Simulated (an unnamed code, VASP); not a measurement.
# Cross-check of Al2O3 between VASP and the unnamed code, part 2 of 3

Wanted: the spread between two codes on one cell, functional and k mesh. The cell is taken from a series of runs on this material, whose earlier steps may have relaxed, scaled, displaced or heated it; both programs get it as it stands.

VASP 6.6.1 and the unnamed code.

So far: Set-up; the unnamed code: zone-centre phonons, PBEsol.

## (3) VASP: zone-centre phonons, PBEsol

Level of this step: PBEsol; plane waves and PAW (Al, O) (VASP).

The same cell, functional and mesh now go to VASP, with its own data sets.

Lines of VASP's logs that name or quote its potential files are left out.

Contents of INCAR:

```
SYSTEM = Al2O3
PREC = Accurate
ENCUT = 600
EDIFF = 1E-08
NELM = 120
ISMEAR = 0
SIGMA = 0.01
LREAL = .FALSE.
ALGO = Normal
GGA = PS
NBANDS = 34
LORBIT = 11
LWAVE = .FALSE.
LCHARG = .FALSE.
ISIF = 2
IBRION = 8
LEPSILON = .TRUE.
LASPH = .TRUE.
GGA_COMPAT = .FALSE.
EFERMI = MIDGAP
KPAR = 2
```

Contents of POSCAR:

```
Al2O3
1.0
    2.4068044149      1.3895691769      4.4813693191
   -2.4068044149      1.3895691769      4.4813693191
    0.0000000000     -2.7791383537      4.4813693191
Al O
4 6
Direct
    0.0000000000      0.0000000000      0.0000000000
    0.5000000000      0.5000000000      0.5000000000
    0.6932147288      0.6932147288      0.6932147288
    0.3067852712      0.3067852712      0.3067852712
    0.3956792142      0.1084046928      0.7207951979
    0.8915953072      0.2792048021      0.6043207858
    0.2792048021      0.6043207858      0.8915953072
    0.7207951979      0.3956792142      0.1084046928
    0.1084046928      0.7207951979      0.3956792142
    0.6043207858      0.8915953072      0.2792048021
```

Contents of KPOINTS:

```
Automatic mesh
0
Gamma
6 6 6
0 0 0
```

Potentials, in the order of the species: Al and O (PBE family, release 64).

Run with:

```bash
mpirun -np 2 vasp_std
```

The program printed:

```text
[banner, memory and clock lines left out]
running    2 mpi-ranks, on    1 nodes
 distrk:  each k-point on    1 cores,    2 groups
 distr:  one band on    1 cores,    1 groups

 POSCAR found type information on POSCAR AlO
 POSCAR found :  2 types and      10 ions
|                                                                             |
|               ----> ADVICE to this user running VASP <----                  |
|                                                                             |
|     You enforced a specific xc type in the INCAR file but a different       |
|     [... a line on the potential file left out ...]
|     I HOPE YOU KNOW WHAT YOU ARE DOING!                                     |
|                                                                             |

 LDA part: xc-table for (Slater+PW92), standard interpolation
 POSCAR, INCAR and KPOINTS ok, starting setup
 FFT: planning ... GRIDC
 FFT: planning ... GRID_SOFT
 FFT: planning ... GRID
 WAVECAR not read
 entering main loop
       N       E                     dE             d eps       ncg     rms          rms(c)
DAV:   1     0.251046684200E+03    0.25105E+03   -0.27172E+04  2736   0.149E+03
DAV:   2    -0.701923711514E+02   -0.32124E+03   -0.30828E+03  3476   0.307E+02
DAV:   3    -0.851311095257E+02   -0.14939E+02   -0.14877E+02  3488   0.669E+01
DAV:   4    -0.852740587533E+02   -0.14295E+00   -0.14284E+00  3376   0.744E+00
DAV:   5    -0.852761440462E+02   -0.20853E-02   -0.20848E-02  3438   0.898E-01    0.164E+01
DAV:   6    -0.780700959541E+02    0.72060E+01   -0.25766E+01  3340   0.269E+01    0.602E+00
DAV:   7    -0.779830710977E+02    0.87025E-01   -0.70262E-01  3424   0.436E+00    0.323E+00
DAV:   8    -0.779417268010E+02    0.41344E-01   -0.10296E-01  3374   0.242E+00    0.615E-01
DAV:   9    -0.779427971390E+02   -0.10703E-02   -0.18210E-02  3440   0.752E-01    0.328E-01
DAV:  10    -0.779432276766E+02   -0.43054E-03   -0.76255E-04  3188   0.178E-01    0.152E-01
DAV:  11    -0.779432864486E+02   -0.58772E-04   -0.43266E-04  3248   0.122E-01    0.479E-02
DAV:  12    -0.779432991611E+02   -0.12713E-04   -0.37172E-05  3124   0.357E-02    0.109E-02
DAV:  13    -0.779432979369E+02    0.12242E-05   -0.78829E-06  3448   0.160E-02    0.204E-03
DAV:  14    -0.779432979302E+02    0.67685E-08   -0.37460E-07  3128   0.362E-03    0.792E-04
DAV:  15    -0.779432979644E+02   -0.34222E-07   -0.30360E-08  3168   0.107E-03    0.234E-04
DAV:  16    -0.779432979689E+02   -0.44897E-08   -0.14051E-09  1872   0.229E-04
   1 F= -.77943298E+02 E0= -.77943298E+02  d E =0.000000E+00
 Linear response reoptimize wavefunctions to high precision
DAV:   1    -0.779432979724E+02   -0.35520E-08   -0.31784E-10  1800   0.977E-05
DAV:   2    -0.779432979724E+02   -0.21828E-10   -0.58357E-11  1640   0.390E-05
 Linear response G [H, r] |phi>, progress :
  Direction:   1
       N       E                     dE             d eps       ncg     rms
RMM:   1    -0.197044737153E+03   -0.19704E+03    0.13851E+02  6346   0.933E+01
RMM:   2    -0.171930782504E+03    0.25114E+02   -0.10895E+01  4723   0.186E+01
RMM:   3    -0.171987673306E+03   -0.56891E-01   -0.14885E-01  4907   0.211E+00
RMM:   4    -0.171990108419E+03   -0.24351E-02   -0.33251E-03  5098   0.309E-01
RMM:   5    -0.171990156159E+03   -0.47739E-04   -0.38521E-04  5152   0.543E-02
RMM:   6    -0.171990162319E+03   -0.61600E-05   -0.33574E-04  5215   0.129E-02
RMM:   7    -0.171990163049E+03   -0.73052E-06   -0.25685E-04  5251   0.626E-03
RMM:   8    -0.171990164200E+03   -0.11510E-05   -0.38079E-04  5271   0.534E-03
RMM:   9    -0.171990163465E+03    0.73514E-06   -0.34207E-04  5224   0.522E-03
RMM:  10    -0.171990164703E+03   -0.12381E-05   -0.48394E-04  5156   0.523E-03
RMM:  11    -0.171990160420E+03    0.42827E-05   -0.91556E-04  5129   0.536E-03
 Linear response G [H, r] |phi>, progress :
  Direction:   2
       N       E                     dE             d eps       ncg     rms
RMM:   1    -0.196057618272E+03   -0.19606E+03    0.14939E+02  6339   0.933E+01
RMM:   2    -0.173036943637E+03    0.23021E+02   -0.10788E+01  4750   0.185E+01
RMM:   3    -0.173086594584E+03   -0.49651E-01   -0.15502E-01  4933   0.212E+00
RMM:   4    -0.173088952413E+03   -0.23578E-02   -0.32020E-03  5101   0.309E-01
RMM:   5    -0.173088989655E+03   -0.37242E-04   -0.12530E-04  5181   0.540E-02
RMM:   6    -0.173088991353E+03   -0.16975E-05   -0.29831E-05  5234   0.126E-02
RMM:   7    -0.173088991358E+03   -0.52582E-08   -0.31624E-05  5263   0.600E-03
RMM:   8    -0.173088991799E+03   -0.44097E-06   -0.45951E-05  5281   0.508E-03
RMM:   9    -0.173088991464E+03    0.33529E-06   -0.14673E-05  5225   0.495E-03
RMM:  10    -0.173088991921E+03   -0.45737E-06    0.15256E-05  5164   0.496E-03
RMM:  11    -0.173088991713E+03    0.20849E-06    0.13393E-04  5131   0.507E-03
 Linear response G [H, r] |phi>, progress :
  Direction:   3
[...]
RMM:   5    -0.771039860692E-02    0.19009E-04   -0.37745E-06 13795   0.900E-03    0.309E-03
RMM:   6    -0.770210325544E-02    0.82954E-05   -0.12734E-06 13998   0.556E-03    0.181E-03
RMM:   7    -0.770128229720E-02    0.82096E-06   -0.32004E-08 14216   0.202E-03    0.455E-04
RMM:   8    -0.770108769022E-02    0.19461E-06    0.71944E-08 14343   0.667E-04    0.161E-04
[...]
RMM:  14    -0.915100314920E-02   -0.28684E-09    0.81762E-08 13929   0.254E-05    0.247E-07
 first order change of Fermi-energy   0.35062E+00
 force on displaced ion       3 direction 1 : -22.877  -0.001   0.000
 Born effective charge ion    3 direction 1 :   2.945  -0.043   0.000
 Linear response progress:
  Degree of freedom:   6/  9
       N       E                     dE             d eps       ncg     rms          rms(c)
RMM:   1    -0.155825261551E-01   -0.15583E-01   -0.74058E-03  8073   0.907E-01
RMM:   2    -0.849620574664E-02    0.70863E-02   -0.18968E-03  4742   0.252E-01    0.725E-02
RMM:   3    -0.824616437844E-02    0.25004E-03   -0.10317E-04  5010   0.527E-02    0.450E-02
RMM:   4    -0.809096580414E-02    0.15520E-03   -0.77015E-05  4857   0.538E-02    0.951E-03
RMM:   5    -0.807650880889E-02    0.14457E-04    0.35303E-06  4955   0.116E-02    0.460E-03
RMM:   6    -0.806708440765E-02    0.94244E-05   -0.75361E-07  5012   0.494E-03    0.155E-03
RMM:   7    -0.806366516197E-02    0.34192E-05   -0.49673E-07  5007   0.175E-03    0.510E-04
RMM:   8    -0.806343720673E-02    0.22796E-06   -0.78016E-08  5058   0.705E-04    0.102E-04
RMM:   9    -0.806343430422E-02    0.29025E-08    0.25113E-08  5201   0.167E-04    0.445E-05
 first order change of Fermi-energy   0.62599E-01
 force on displaced ion       3 direction 3 :  -0.000  -0.000 -15.434
 Born effective charge ion    3 direction 3 :   0.000   0.000   2.373
 Linear response progress:
  Degree of freedom:   7/  9
       N       E                     dE             d eps       ncg     rms          rms(c)
RMM:   1    -0.373052145913E+00   -0.37305E+00    0.38345E-01 14927   0.304E+00
RMM:   2    -0.368497064786E+00    0.45551E-02   -0.64976E-03 12854   0.397E-01    0.166E-01
RMM:   3    -0.369553712927E+00   -0.10566E-02   -0.10877E-03 12167   0.155E-01    0.835E-02
RMM:   4    -0.371368587116E+00   -0.18149E-02   -0.99908E-04 12825   0.138E-01    0.186E-02
RMM:   5    -0.371377225019E+00   -0.86379E-05   -0.36517E-05 14193   0.272E-02    0.710E-03
RMM:   6    -0.371393401230E+00   -0.16176E-04   -0.12720E-06 14506   0.551E-03    0.158E-03
RMM:   7    -0.371403968987E+00   -0.10568E-04   -0.52665E-08 14547   0.117E-03    0.785E-04
RMM:   8    -0.371403052345E+00    0.91664E-06   -0.46848E-08 14570   0.419E-04    0.292E-04
RMM:   9    -0.371402887506E+00    0.16484E-06   -0.22377E-07 14601   0.222E-04    0.703E-05
RMM:  10    -0.371402360244E+00    0.52726E-06   -0.53917E-07 14599   0.190E-04    0.323E-05
RMM:  11    -0.371402716990E+00   -0.35675E-06   -0.12366E-07 14671   0.157E-04    0.561E-06
RMM:  12    -0.371402714167E+00    0.28227E-08   -0.24331E-07 14801   0.141E-04    0.258E-06
RMM:  13    -0.371402742646E+00   -0.28479E-07   -0.21528E-08 14971   0.140E-04    0.110E-06
RMM:  14    -0.371402731515E+00    0.11131E-07   -0.75439E-08 15109   0.139E-04    0.565E-07
RMM:  15    -0.371402735224E+00   -0.37084E-08   -0.58748E-08 15446   0.138E-04    0.220E-07
 first order change of Fermi-energy   0.25741E+00
 force on displaced ion       5 direction 1 : -19.333   0.778   3.737
 Born effective charge ion    5 direction 1 :  -1.921   0.120   0.124
 Linear response progress:
  Degree of freedom:   8/  9
       N       E                     dE             d eps       ncg     rms          rms(c)
RMM:   1    -0.373062389322E+00   -0.37306E+00    0.37914E-01 14839   0.303E+00
RMM:   2    -0.368505922436E+00    0.45565E-02   -0.71479E-03 13156   0.408E-01    0.162E-01
RMM:   3    -0.369587896995E+00   -0.10820E-02   -0.11082E-03 12396   0.156E-01    0.814E-02
RMM:   4    -0.371383478642E+00   -0.17956E-02   -0.95047E-04 12874   0.135E-01    0.191E-02
RMM:   5    -0.371420529220E+00   -0.37051E-04   -0.35258E-05 14174   0.269E-02    0.795E-03
RMM:   6    -0.371442971678E+00   -0.22442E-04   -0.16937E-06 14523   0.676E-03    0.156E-03
RMM:   7    -0.371459971268E+00   -0.17000E-04   -0.19783E-07 14531   0.190E-03    0.797E-04
RMM:   8    -0.371454437503E+00    0.55338E-05   -0.46044E-08 14536   0.714E-04    0.242E-04
RMM:   9    -0.371455080868E+00   -0.64337E-06    0.30682E-08 14623   0.244E-04    0.897E-05
RMM:  10    -0.371454710436E+00    0.37043E-06    0.26083E-07 14584   0.191E-04    0.164E-05
RMM:  11    -0.371454825631E+00   -0.11519E-06    0.28695E-07 14767   0.154E-04    0.697E-06
RMM:  12    -0.371454794262E+00    0.31368E-07    0.12380E-07 14748   0.149E-04    0.242E-06
RMM:  13    -0.371454822380E+00   -0.28118E-07    0.68169E-08 14949   0.148E-04    0.675E-07
RMM:  14    -0.371454816571E+00    0.58092E-08    0.24344E-08 15022   0.146E-04    0.532E-07
 first order change of Fermi-energy   0.20563E+00
 force on displaced ion       5 direction 2 :   0.777 -15.972  -3.621
 Born effective charge ion    5 direction 2 :   0.122  -2.009  -0.229
 Linear response progress:
  Degree of freedom:   9/  9
       N       E                     dE             d eps       ncg     rms          rms(c)
RMM:   1    -0.374987505783E+00   -0.37499E+00    0.34836E-01 14896   0.302E+00
RMM:   2    -0.369336535058E+00    0.56510E-02   -0.69218E-03 13228   0.417E-01    0.160E-01
RMM:   3    -0.370449631164E+00   -0.11131E-02   -0.11579E-03 12709   0.156E-01    0.792E-02
RMM:   4    -0.372114004761E+00   -0.16644E-02   -0.70617E-04 12527   0.120E-01    0.197E-02
RMM:   5    -0.372286216447E+00   -0.17221E-03   -0.38690E-05 14211   0.266E-02    0.960E-03
RMM:   6    -0.372286232257E+00   -0.15810E-07   -0.59249E-06 14359   0.110E-02    0.222E-03
RMM:   7    -0.372311480942E+00   -0.25249E-04   -0.55712E-07 14506   0.298E-03    0.931E-04
RMM:   8    -0.372311389505E+00    0.91437E-07   -0.42834E-08 14569   0.836E-04    0.398E-04
RMM:   9    -0.372308684791E+00    0.27047E-05    0.75700E-08 14513   0.367E-04    0.106E-04
RMM:  10    -0.372308650780E+00    0.34010E-07    0.34346E-07 14570   0.198E-04    0.382E-05
RMM:  11    -0.372308522387E+00    0.12839E-06    0.26222E-07 14626   0.170E-04    0.951E-06
RMM:  12    -0.372308564831E+00   -0.42444E-07    0.76445E-08 14797   0.146E-04    0.339E-06
RMM:  13    -0.372308548769E+00    0.16061E-07    0.51009E-08 14941   0.143E-04    0.196E-06
RMM:  14    -0.372308563440E+00   -0.14671E-07    0.49809E-08 15178   0.141E-04    0.727E-07
RMM:  15    -0.372308558677E+00    0.47633E-08    0.78005E-08 15438   0.140E-04    0.367E-07
 first order change of Fermi-energy  -0.55741E-01
 force on displaced ion       5 direction 3 :   3.736  -3.620 -15.314
 Born effective charge ion    5 direction 3 :   0.052  -0.217  -1.784
 Born effective charges drift removed
 Linear response finished
```

Hardware: 2 MPI ranks of Intel Xeon 6975P-C (Granite Rapids), shared host.

(Continued in part 3 of 3.)

[Lines on the potential files, build, host, timing and source positions are cut from VASP's logs without a mark.]

[Logs are printed without paths, hosts, clocks, repeated set-up lines and the standing remarks that a program may print on its own settings, such as how far it seeks lower states.]

[Hosts, paths, dates, database ids (printed as entryN), source tags and the programs' standing remarks are cut or masked in the printed files.]

[VASP runs that did not converge can be left out without a line of their own.]
